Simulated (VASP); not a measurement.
# ZrGe2S in VASP: a series of runs

The runs below take ZrGe2S through work function, with PBE.

Everything below comes from runs of VASP 6.6.1. Logs are shortened: lines on timing, memory, paths and dates and some standing lists are left out, and cuts for length are marked.

### Step 1. The structure

The cell holds a slab with vacuum, 8 atoms: a = 3.626 Å, b = 3.626 Å, c = 23.019 Å, α = 90.00°, β = 90.00°, γ = 90.00°.

### Step 2. Work function, PBE

The input, INCAR:

```
  ALGO = Normal
  DIPOL = 0.5 0.5 0.500
  EDIFF = 1E-6
  EFIELD = -0.3
  ENCUT = 520
  GGA = PE
  IDIPOL = 3
  ISIF = 2
  ISMEAR = -1
  LASPH = True
  LCHARG = False
  LDIPOL = True
  LREAL = False
  LVACPOTAV = True
  LVHAR = True
  LWAVE = False
  NELM = 100
  PREC = Accurate
  SIGMA = 0.05
```

The input, KPOINTS:

```
k-points
0
Gamma
  7 7 1
```

The input, POSCAR:

```
ZrGe2S
1.0
    3.6260000000      0.0000000000      0.0000000000
    0.0000000000      3.6260000000      0.0000000000
    0.0000000000      0.0000000000     23.0190000000
Ge Zr S
4 2 2
Direct
    0.0000000000      0.0000000000      0.3258178027
    0.5000000000      0.5000000000      0.3258178027
    0.0000000000      0.0000000000      0.6741821973
    0.5000000000      0.5000000000      0.6741821973
    0.0000000000      0.5000000000      0.4219663756
    0.5000000000      0.0000000000      0.5780336244
    0.5000000000      0.0000000000      0.4574995439
    0.0000000000      0.5000000000      0.5425004561
```

Potentials or basis: VASP PAW PBE potentials, release 64 (Ge_d, Zr_sv, S).

Launch:

```bash
cat potpaw_PBE.64/Ge_d/POTCAR potpaw_PBE.64/Zr_sv/POTCAR potpaw_PBE.64/S/POTCAR > POTCAR
mpirun -np 1 vasp_std > vasp.out
```

OUTCAR:

```text
EDIFF = 1E-6
   ENCUT = 520
   GGA = PE
   ISIF = 2
   ISMEAR = -1
   LASPH = True
   LREAL = False
   NELM = 100
   PREC = Accurate

 ion  position               nearest neighbor table
   1  0.000  0.000  0.326-   2 2.56   2 2.56   2 2.56   2 2.56   5 2.86   5 2.86
   2  0.500  0.500  0.326-   1 2.56   1 2.56   1 2.56   1 2.56   5 2.86   5 2.86
   3  0.000  0.000  0.674-   4 2.56   4 2.56   4 2.56   4 2.56   6 2.86   6 2.86
   4  0.500  0.500  0.674-   3 2.56   3 2.56   3 2.56   3 2.56   6 2.86   6 2.86
   5  0.000  0.500  0.422-   7 2.69   7 2.69   7 2.69   7 2.69   8 2.77   1 2.86   2 2.86   2 2.86
                             1 2.86
   6  0.500  0.000  0.578-   8 2.69   8 2.69   8 2.69   8 2.69   7 2.77   3 2.86   3 2.86   4 2.86
                             4 2.86
   7  0.500  0.000  0.457-   5 2.69   5 2.69   5 2.69   5 2.69   6 2.77
   8  0.000  0.500  0.543-   6 2.69   6 2.69   6 2.69   6 2.69   5 2.77

  LATTYP: Found a simple tetragonal cell.
 ALAT       =     3.6260000000
 C/A-ratio  =     6.3483177055

  Lattice vectors:

 A1 = (   3.6260000000,   0.0000000000,   0.0000000000)
 A2 = (   0.0000000000,   3.6260000000,   0.0000000000)
 A3 = (   0.0000000000,   0.0000000000,  23.0190000000)

Analysis of symmetry for initial positions (statically):
=====================================================================
 Subroutine PRICEL returns:
 Original cell was already a primitive cell.

 Routine SETGRP: Setting up the symmetry group for a
 simple tetragonal supercell.

 Subroutine GETGRP returns: Found 16 space group operations
 (whereof  8 operations were pure point group operations)
 out of a pool of 16 trial point group operations.

The static configuration has the point symmetry D_2d.
 The point group associated with its full space group is D_4h.

Analysis of symmetry for dynamics (positions and initial velocities):
=====================================================================
 An external electric field (EFIELD) may reduce the allowed symmetry operations
 Subroutine PRICEL returns:
 Original cell was already a primitive cell.

 Routine SETGRP: Setting up the symmetry group for a
 simple tetragonal supercell.

 Subroutine GETGRP returns: Found  8 space group operations
 (whereof  4 operations were pure point group operations)
 out of a pool of 16 trial point group operations.

The dynamic configuration has the point symmetry C_2v.
 The point group associated with its full space group is C_4v.

 Subroutine INISYM returns: Found  8 space group operations
 (whereof  4 operations are pure point group operations),
 and found     1 'primitive' translations

----------------------------------------------------------------------------------------

                                     Primitive cell

  volume of cell :     302.6510

  direct lattice vectors                    reciprocal lattice vectors
     3.626000000  0.000000000  0.000000000     0.275785990  0.000000000  0.000000000
     0.000000000  3.626000000  0.000000000     0.000000000  0.275785990  0.000000000
     0.000000000  0.000000000 23.019000000     0.000000000  0.000000000  0.043442374

  length of vectors
     3.626000000  3.626000000 23.019000000     0.275785990  0.275785990  0.043442374

  position of ions in fractional coordinates (direct lattice)
     0.000000000  0.000000000  0.325817803
     0.500000000  0.500000000  0.325817803
     0.000000000  0.000000000  0.674182197
     0.500000000  0.500000000  0.674182197
     0.000000000  0.500000000  0.421966376
     0.500000000  0.000000000  0.578033624
     0.500000000  0.000000000  0.457499544
     0.000000000  0.500000000  0.542500456

  ion indices of the primitive-cell ions
   primitive index   ion index
                 1           1
                 2           2
                 3           3
                 4           4
                 5           5
                 6           6
                 7           7
                 8           8

----------------------------------------------------------------------------------------

 KPOINTS: k-points

Automatic generation of k-mesh.
 Grid dimensions read from file:
 generate k-points for:    7    7    1

 Generating k-lattice:

  Cartesian coordinates                     Fractional coordinates (reciprocal lattice)
     0.039397999  0.000000000  0.000000000     0.142857143  0.000000000  0.000000000
     0.000000000  0.039397999  0.000000000     0.000000000  0.142857143  0.000000000
     0.000000000  0.000000000  0.043442374     0.000000000  0.000000000  1.000000000

  Length of vectors
     0.039397999  0.039397999  0.043442374

  Shift w.r.t. Gamma in fractional coordinates (k-lattice)
     0.000000000  0.000000000  0.000000000

 Subroutine IBZKPT returns following result:
 ===========================================

 Found     10 irreducible k-points:

 Following reciprocal coordinates:
            Coordinates               Weight
  0.000000  0.000000  0.000000      1.000000
  0.142857  0.000000  0.000000      4.000000
  0.285714  0.000000  0.000000      4.000000
  0.428571  0.000000  0.000000      4.000000
  0.142857  0.142857  0.000000      4.000000
  0.285714  0.142857  0.000000      8.000000
  0.428571  0.142857  0.000000      8.000000
  0.285714  0.285714  0.000000      4.000000
  0.428571  0.285714  0.000000      8.000000
  0.428571  0.428571  0.000000      4.000000
   k-points           NKPTS =     10   k-points in BZ     NKDIM =     10   number of bands    NBANDS=     55
   number of dos      NEDOS =    301   number of ions     NIONS =      8
   total plane-waves  NPLWV = 141120
   dimension x,y,z NGX =    28 NGY =   28 NGZ =  180
   dimension x,y,z NGXF=    56 NGYF=   56 NGZF=  360
   ions per type =               4   2   2
   NGX,Y,Z   is equivalent  to a cutoff of  12.84, 12.84, 13.00 a.u.
   NGXF,Y,Z  is equivalent  to a cutoff of  25.68, 25.68, 26.00 a.u.
 SYSTEM =  unknown system
   PREC   = accura    normal or accurate (medium, high low for compatibility)
   ISTART =      0    job   : 0-new  1-cont  2-samecut
   ICHARG =      2    charge: 1-file 2-atom 10-const
   ISPIN  =      1    spin polarized calculation?
   LNONCOLLINEAR =      F non collinear calculations
   LSORBIT =      F    spin-orbit coupling
   LASPH  =      T    aspherical Exc in radial PAW
   ENCUT  =  520.0 eV  38.22 Ry    6.18 a.u.   6.74  6.74 42.80*2*pi/ulx,y,z
   NELM   =    100;   NELMIN=  2; NELMDL= -5     # of ELM steps
   EDIFF  = 0.1E-05   stopping-criterion for ELM
   LREAL  =      F    real-space projection
   EDIFFG = 0.1E-04   stopping-criterion for IOM
   NSW    =      0    number of steps for IOM
   IBRION =     -1    ionic relax: 0-MD 1-quasi-New 2-CG
   NFREE  =      0    steps in history (QN), initial steepest desc. (CG)
   ISIF   =      2    stress and relaxation
   ISYM   =      2    0-nonsym 1-usesym 2-fastsym
   POTIM  = 0.5000    time-step for ionic-motion
   TEBEG  =    0.0;   TEEND  =   0.0 temperature during run
   PSTRESS=    0.0 pullay stress
   NELECT =      92.0000    total number of electrons
   NUPDOWN=      -1.0000    fix difference up-down
   EMIN   =  10.00;   EMAX   =-10.00  energy-range for DOS
   EFERMI =   0.00;   METHOD = LEGACY
   ISMEAR =    -1;   SIGMA  =   0.05  broadening in eV -4-tet -1-fermi 0-gaus
   EFERMI_NEDOS =   21; number of points for ismear=-14 and -15
   IALGO  =     38    algorithm
   IMIX   =      4    mixing-type and parameters
     AMIX     =   0.40;   BMIX     =  1.00
     AMIX_MAG =   1.60;   BMIX_MAG =  1.00
  volume/ion in A,a.u.               =      37.83       255.30
  Fermi-wavevector in a.u.,A,eV,Ry     =   1.100754  2.080123 16.485613  1.211658
  Thomas-Fermi vector in A             =   2.237170
   LORBIT       =      0    0 simple, 1 ext, 2 COOP (PROOUT), +10 PAW based schemes
   GGA     = PE    functional components
   LHFCALC =     F    Hartree Fock is set to
   AEXX    =    0.0000 exact exchange contribution
   IVDW    =     0    specifies the selected vdW correction
   LEPSILON=     F    determine dielectric tensor
   LRPA    =     F    only Hartree local field effects (RPA)
 non-spin polarized calculation
  energy-cutoff  :      520.00
  volume of cell :      302.65
 maximum number of plane-waves:      8182
 NGX is ok and might be reduce to    28
   NGX = 13   NGY = 13   NGZ = 85

 dipolmoment           0.000000      0.000000      0.041006 electrons x Angstroem

 number of electron      92.0000064 magnetization

 dipolmoment           0.000000      0.000000     -0.242513 electrons x Angstroem

 Free energy of the ion-electron system (eV)
  ---------------------------------------------------
  ext. energy  EPLUGINS =         0.00000000
  ---------------------------------------------------
  free energy    TOTEN  =       -47.88106241 eV

  energy without entropy =      -47.82596188  energy(sigma->0) =      -47.85351215

 E-fermi :   1.1116     XC(G=0):  -6.0230

 val. band max:        1.1047376182   @ k =   0.2857   0.1429   0.0000
 cond. band min:       1.1436996272   @ k =   0.0000   0.0000   0.0000
 fundamental gap:      0.0389620090
 Fermi energy:         1.1115714394

 k-point     1 :       0.0000    0.0000    0.0000
  band No.  band energies     occupation
      1     -48.0519      2.00000
      2     -48.0477      2.00000
      3     -26.1715      2.00000
      4     -26.1268      2.00000
      5     -26.0333      2.00000
      6     -26.0333      2.00000
[... 47 lines left out ...]
     54       4.2622      0.00000
     55       4.2772      0.00000

 k-point     2 :       0.1429    0.0000    0.0000
  band No.  band energies     occupation
      1     -48.0498      2.00000
      2     -48.0457      2.00000
      3     -26.1661      2.00000
      4     -26.1248      2.00000
      5     -26.0714      2.00000
      6     -26.0639      2.00000
[... 47 lines left out ...]
     54       4.1790      0.00000
     55       4.5636      0.00000

 k-point     3 :       0.2857    0.0000    0.0000
  band No.  band energies     occupation
      1     -48.0451      2.00000
      2     -48.0411      2.00000
      3     -26.1679      2.00000
      4     -26.1568      2.00000
      5     -26.1335      2.00000
      6     -26.1198      2.00000
[... 47 lines left out ...]
     54       4.5462      0.00000
     55       4.6751      0.00000

 k-point     4 :       0.4286    0.0000    0.0000
  band No.  band energies     occupation
      1     -48.0413      2.00000
      2     -48.0374      2.00000
      3     -26.2257      2.00000
      4     -26.2216      2.00000
      5     -26.1294      2.00000
      6     -26.1203      2.00000
[... 47 lines left out ...]
     54       4.5148      0.00000
     55       4.7249      0.00000

 k-point     5 :       0.1429    0.1429    0.0000
  band No.  band energies     occupation
      1     -48.0478      2.00000
      2     -48.0436      2.00000
      3     -26.1607      2.00000
      4     -26.1227      2.00000
      5     -26.0693      2.00000
      6     -26.0635      2.00000
[... 47 lines left out ...]
     54       4.3578      0.00000
     55       4.4463      0.00000

 k-point     6 :       0.2857    0.1429    0.0000
  band No.  band energies     occupation
      1     -48.0431      2.00000
      2     -48.0391      2.00000
      3     -26.1610      2.00000
      4     -26.1500      2.00000
      5     -26.1294      2.00000
      6     -26.1173      2.00000
[... 47 lines left out ...]
     54       4.4772      0.00000
     55       5.2189      0.00000

 k-point     7 :       0.4286    0.1429    0.0000
  band No.  band energies     occupation
      1     -48.0393      2.00000
      2     -48.0354      2.00000
      3     -26.2175      2.00000
      4     -26.2133      2.00000
      5     -26.1259      2.00000
      6     -26.1174      2.00000
[... 47 lines left out ...]
     54       4.5412      0.00000
     55       4.7720      0.00000

 k-point     8 :       0.2857    0.2857    0.0000
  band No.  band energies     occupation
      1     -48.0385      2.00000
      2     -48.0346      2.00000
      3     -26.1517      2.00000
      4     -26.1374      2.00000
      5     -26.1311      2.00000
      6     -26.1216      2.00000
[... 47 lines left out ...]
     54       4.2534      0.00000
     55       4.9976      0.00000

 k-point     9 :       0.4286    0.2857    0.0000
  band No.  band energies     occupation
      1     -48.0349      2.00000
      2     -48.0309      2.00000
      3     -26.1988      2.00000
      4     -26.1946      2.00000
      5     -26.1233      2.00000
      6     -26.1199      2.00000
[... 47 lines left out ...]
     54       4.7091      0.00000
     55       5.3646      0.00000

 k-point    10 :       0.4286    0.4286    0.0000
  band No.  band energies     occupation
      1     -48.0313      2.00000
      2     -48.0274      2.00000
      3     -26.1874      2.00000
      4     -26.1849      2.00000
      5     -26.1768      2.00000
      6     -26.1741      2.00000
[... 47 lines left out ...]
     54       4.9451      0.00000
     55       6.0673      0.00000

------------------------ aborting loop because EDIFF is reached ----------------------------------------

  FORCE on cell =-STRESS in cart. coord.  units (eV):
  Direction    XX          YY          ZZ          XY          YZ          ZX
  --------------------------------------------------------------------------------------
  -------------------------------------------------------------------------------------
  Total        1.0062541      1.0062541      5.3155765      0.0000000      0.0000000      0.0000000
  in kB        5.3269204      5.3269204     28.1396634      0.0000000      0.0000000      0.0000000
  external PRESSURE =      12.9311681 kB  Pullay stress =       0.0000000 kB

 VOLUME and BASIS-vectors are now :
 -----------------------------------------------------------------------------
  energy-cutoff  :      520.00
  volume of cell :      302.65
      direct lattice vectors                 reciprocal lattice vectors
     3.626000000  0.000000000  0.000000000     0.275785990  0.000000000  0.000000000
     0.000000000  3.626000000  0.000000000     0.000000000  0.275785990  0.000000000
     0.000000000  0.000000000 23.019000000     0.000000000  0.000000000  0.043442374

 POSITION                                       TOTAL-FORCE (eV/Angst)
 -----------------------------------------------------------------------------------
      0.00000      0.00000      7.50000         0.000000      0.000000     -0.670083
      1.81300      1.81300      7.50000         0.000000      0.000000     -0.670083
      0.00000      0.00000     15.51900         0.000000      0.000000      0.673337
      1.81300      1.81300     15.51900         0.000000      0.000000      0.673337
      0.00000      1.81300      9.71324         0.000000      0.000000      1.432531
      1.81300      0.00000     13.30576         0.000000      0.000000     -1.437503
      1.81300      0.00000     10.53118         0.000000      0.000000      0.101328
      0.00000      1.81300     12.48782         0.000000      0.000000     -0.102863
 -----------------------------------------------------------------------------------
    total drift:                                0.000000      0.000000      0.000150

  FREE ENERGIE OF THE ION-ELECTRON SYSTEM (eV)
  ---------------------------------------------------
  free  energy   TOTEN  =       -47.8810624121 eV

  energy  without entropy=      -47.8259618815  energy(sigma->0) =      -47.85351215
```

Wall time 12 min (1 thread of Intel Xeon Platinum 8259CL at 2.50GHz (Skylake/Cascade Lake), shared host); peak memory 0.42 GiB.

What came out:

- Free energy: -47.8811 eV
- Largest force: 1.438 eV/Å
- Band gap on the k mesh: none (metal or under the smearing width)

Forces on the atoms (eV/Å):
```
Ge   0.000  0.000 -0.670
Ge   0.000  0.000 -0.670
Ge   0.000  0.000  0.673
Ge   0.000  0.000  0.673
Zr   0.000  0.000  1.433
Zr   0.000  0.000 -1.438
S    0.000  0.000  0.101
S    0.000  0.000 -0.103
```

Levels at points of the mesh, in eV from the Fermi level:
```csv
k point,band 43,band 44,band 45,band 46,band 47,band 48,band 49,band 50
"(0.00, 0.00, 0.00)",-1.68,-1.67,-1.67,-1.08,-0.28,0.03,1.43,1.55
```

[end of part 1 of 4]
